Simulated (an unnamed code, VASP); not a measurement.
# GaAs in two plane-wave programs, part 2 of 2

One calculation is typed for both programs; each brings its own data sets. How far apart do they land? The cell is taken from a series of runs on this material, whose earlier steps may have relaxed, scaled, displaced or heated it; both programs get it as it stands.

VASP 6.6.1 and the unnamed code.

So far: Starting point; VASP: zone-centre phonons, PBE.

### 3. The unnamed code: zone-centre phonons, PBE

Level of this step: the unnamed code beside VASP: Kohn-Sham DFT, plane waves, PBE (unnamed code).

The unnamed code runs on its PAW soft_1 files.

The same cell, functional, mesh and smearing now go to the unnamed code, which takes its cutoff from its data sets.

Contents of input.yaml:

```yaml
crystal:
  lattice:
    - [-0.0146327646, 2.8588504732, 2.8848542369]
    - [2.8588504732, -0.0146327646, 2.8848542369]
    - [2.8442177086, 2.8442177086, 0.0]
  atoms:
    - { symbol: Ga, position: [0.0006482429, 0.0006482429, -0.0006482429] }
    - { symbol: As, position: [0.7493517571, 0.7493517571, 0.7506482429] }
kpoints:
  mp_grid: { grid: [12, 12, 12] }
hamiltonian:
  xc: pbe
  pseudopotentials: { kind: paw, paw: { folder: soft_1 } }
scf:
  occupations: { method: gaussian, width: 0.02 }
output:
  eigenvalues: true
phonons:
  method: dfpt
```

On the command line:

```sh
dft run input.yaml --threads 4 --pin off --max-ram 10240MiB --backend cpu --events-out ev --progress --plain --runs-dir out
```

Numbers of over 12 decimals in the logs are rounded to 6 here.

Output:

```text
zone centre: on kpoints.mp_grid the ground state, and the responses unless they are solved on pairs of k-points, stand on 476 of the mesh's 1728 k-points, reduced under 2 symmetry operations, with k and −k counted as one. Each operation leaves every solved displacement unchanged or reverses it
Engine: dft, aarch64-unknown-linux-gnu
Pseudopotentials: kind: paw
Pseudopotential: Ga, paw, valence charge 13, recommended cutoff 420 eV (normal), soft_1/Ga.paw
Pseudopotential: As, paw, valence charge 15, recommended cutoff 420 eV (normal), soft_1/As.paw
Functional definition: PBE
  parameter kappa = 0.804
  parameter beta = 0.066725
  exchange = pbe_x(kappa = kappa, mu = beta*pi^2/3)
  correlation = pbe_c(beta = beta)
Crystal: 2 atoms, lattice volume = 47.155 Å³
Basis set: ecut = 420 eV, 933 PW (Γ), exchange–correlation on 60×60×60 points (8 copies of the dense FFT grid, shifted against one another)
Bands: 18, of which v1, the nominal top of the filled ones, is band 14 counted from 1 (13 counted from 0)
Symmetry: 4 space group operations
k-points: 476 of 1728 (irreducible under 2 space group operations, time reversal used)
Non-local potential: Ga, projectors of the file, l = 0: 2, l = 1: 2, l = 2: 3, l = 3: 1
Non-local potential: As, projectors of the file, l = 0: 2, l = 1: 2, l = 2: 3, l = 3: 1
PAW form: soft (Blöchl's): semilocal exchange-correlation on the pseudo side does not see the compensation charge
PAW one-centre angular grid: Ga, 590 points (default); XC on 64 Gauss nodes
PAW one-centre angular grid: As, 590 points (default); XC on 64 Gauss nodes
Initial density: superposition of atomic densities (chi_scale 0.1, normalization cell, long waves kept (reshape's long-wave potential 0.00 eV rms))
Initial wavefunctions: pseudopotential atomic-orbital guess
Functional: x = pbe(κ = 0.804, μ = 0.219515), c = pbe(β = 0.066725)
SCF iter   1: F=—  HF=-8639.953846 eV  |F-HF|=—  |Δ(HF+E_count)|=         —  Δρ=4.22e-2  dr2=4.63e-1  ethr=3.10e-3  ⟨swp⟩=6.0  Hψ=40553  notcnv=0
preconditioner: auto → none  [insulator: Δε(μ)=0.154 eV  Ē_g=15.533 eV  σ=0.020 eV  W_gap=1.00  n_scr=14 (ndim 8)  ℏωp=22.9 eV  f_vac=0.005  D(μ)=0.00/eV (n_scr^D=0)  ε∞_Penn≈3.2]
SCF iter   2: F=—  HF=-8639.885155 eV  |F-HF|=—  |Δ(HF+E_count)|=   6.87e-2  Δρ=1.80e-2  dr2=8.59e-2  ethr=1.65e-3  ⟨swp⟩=2.0  Hψ=14280  notcnv=0
SCF iter   3: F=—  HF=-8639.880213 eV  |F-HF|=—  |Δ(HF+E_count)|=   4.94e-3  Δρ=6.06e-3  dr2=1.09e-2  ethr=3.07e-4  ⟨swp⟩=2.0  Hψ=14764  notcnv=0
SCF iter   4: F=—  HF=-8639.871458 eV  |F-HF|=—  |Δ(HF+E_count)|=   8.76e-3  Δρ=8.67e-4  dr2=1.21e-4  ethr=3.89e-5  ⟨swp⟩=3.0  Hψ=15715  notcnv=0
SCF iter   5: F=—  HF=-8639.871545 eV  |F-HF|=—  |Δ(HF+E_count)|=   8.68e-5  Δρ=2.37e-4  dr2=1.99e-5  ethr=4.32e-7  ⟨swp⟩=2.0  Hψ=15232  notcnv=0
SCF iter   6: F=—  HF=-8639.871546 eV  |F-HF|=—  |Δ(HF+E_count)|=   1.67e-6  Δρ=6.74e-5  dr2=1.24e-6  ethr=7.11e-8  ⟨swp⟩=2.0  Hψ=15232  notcnv=0
SCF iter   7: F=—  HF=-8639.871546 eV  |F-HF|=—  |Δ(HF+E_count)|=   1.10e-7  Δρ=9.97e-6  dr2=3.55e-8  ethr=4.44e-9  ⟨swp⟩=2.0  Hψ=15232  notcnv=0
SCF iter   8: F=—  HF=-8639.871546 eV  |F-HF|=—  |Δ(HF+E_count)|=   5.95e-8  Δρ=2.40e-6  dr2=1.88e-9  ethr=1.27e-10  ⟨swp⟩=2.0  Hψ=15232  notcnv=0
SCF iter   9: F=—  HF=-8639.871546 eV  |F-HF|=—  |Δ(HF+E_count)|=   1.33e-9  Δρ=5.34e-7  dr2=1.13e-10  ethr=6.71e-12  ⟨swp⟩=2.0  Hψ=15232  notcnv=0
SCF iter  10: F=-8639.871546 eV  HF=-8639.871546 eV  |F-HF|=0.00e0  |Δ(HF+E_count)|=  4.07e-10  Δρ=4.01e-8  dr2=1.09e-12  ethr=1.00e-12  ⟨swp⟩=6.0  Hψ=38733  notcnv=0
SCF 1 converged in 10 iterations: F = -8639.871546 eV  dr2 = 1.09e-12
  greatest PAW one-centre occupation: 0.999 electrons in one spin orbital (limit 2), on the As atom at site 1 (counted from 0), in its partial waves of l = 2
DFPT response loops at Γ: preconditioner auto → none (the input reference at scf.mixing.eps_inf says where Resta's filter doesn't serve); β = 0.50; Broyden in place of MSR1
SCF converged after 10 iterations
Free energy (F): -8639.871546 eV
Harris-Foulkes:  -8639.871546 eV  (|F-HF|=0.00e0)
Internal energy: -8639.871546 eV  (E = F + TS)
E sigma→0 (E₀):  -8639.871546 eV
Fermi energy:    7.493737 eV
--- Per-component energies (eV) ---
  E_band       = -332.690587
  E_kinetic    = 208.767488
  E_local      = -3720.204473  (includes V_loc(G=0)·N_el)
  E_nonlocal   = -486.450955
  E_hartree    = 2156.679503
  E_xc         = -133.425523
  E_vxc        = -129.312476  (∫ρ·V_xc dr)
  E_paw        = -4004.697103  (= ΣΔE_a)
  E_vpaw       = -518.848957  (= ΣTr[D̂ρ^β])
  E_aug_tail   = -0.000211  (compensation charges beyond the density's cutoff)
  E_ewald      = -2660.540272
  E_smearing   = -0.000000  (= −TS)
  E_closure    = 0.000000  (closes the sum)
  Σ components = -8639.871546   (vs F -8639.871546, Δ=0.00e0)
--- Band table (eV; the first three rows and the last of 476) ---
  k-point 0: bands = [... 10 lower, -5.0617, 7.3288, 7.3466, 7.4195, 7.5679, 11.0332, 11.1137, 11.1409]
  k-point 1: bands = [... 10 lower, -4.9842, 6.1164, 7.2422, 7.2518, 8.4935, 11.1957, 11.2406, 11.2983]
  k-point 2: bands = [... 10 lower, -4.7584, 4.6912, 6.9920, 6.9953, 8.8002, 11.5668, 11.6224, 11.9619]
  k-point 475: bands = [... 10 lower, -2.7673, 0.7187, 4.8214, 4.9337, 8.9191, 9.1368, 17.1805, 17.2239]
--- Phonons (Γ-DFPT): 4 representative perturbations + reference, on 476 of 1728 k-points (Σ response iterations 12) ---
  k mesh reduced under 2 symmetry operations, with k and −k counted as one. Each operation leaves every solved displacement unchanged or reverses it
  ASR residual: 2.408e-5 → 0.000e0 eV/Å²; symmetrization residual: 2.265e-6 eV/Å²
  ASR residual per site (eV/Å²): 2.41e-5 1.63e-5
  Γ frequencies (cm⁻¹): 0.00 0.00 0.00 251.98 253.74 255.09
  non-analytic LO–TO correction: not included (Born effective charges unavailable; polar crystals: no LO–TO splitting at Γ)
```

It took 44 s on 4 threads of Arm Neoverse V2, shared host; peak memory 1.4 GiB.

### 4. Comparison

Known differences besides the potentials themselves: the data sets hold 28 valence electrons in the unnamed code (on its PAW soft_1 files) and 18 in VASP; the cutoff is 420 eV in the unnamed code and 500 eV in VASP. Total energies have different zeros and are not compared.

The two programs side by side:

```
             quantity  unnamed  VASP  difference
optical mode 1 (cm⁻¹)   252.0  252.6     -0.26 %
optical mode 2 (cm⁻¹)   253.7  254.4     -0.27 %
optical mode 3 (cm⁻¹)   255.1  255.7     -0.24 %
```

Modes are paired by rising frequency, not by their patterns, so a pair may set unlike modes beside each other; they are those without the splitting of longitudinal modes.

### 5. What came out

```yaml
r_m_s_difference_of_the_optical_zone_centre_modes_each_program_s_sorted_by_frequency_zone_centre_phonons_pbe: 0.65 cm⁻¹
```

The r.m.s. difference of the optical zone-centre modes, each program's sorted by frequency is 0.65 cm⁻¹ (zone-centre phonons, PBE). The data sets hold unlike numbers of valence electrons (28 in the unnamed code and 18 in VASP), so part of the differences may come from the potentials. Such differences can come from data sets, numerical settings and the points named under the comparisons, not from the functional's error against experiment.

[Lines on the potential files, build, host, timing and source positions are cut from VASP's logs without a mark.]

[Logs are printed without paths, hosts, clocks, repeated set-up lines and the standing remarks that a program may print on its own settings, such as how far it seeks lower states.]

[Hosts, paths, dates, database ids (printed as entryN), source tags and the programs' standing remarks are cut or masked in the printed files.]

[VASP runs that did not converge can be left out without a line of their own.]
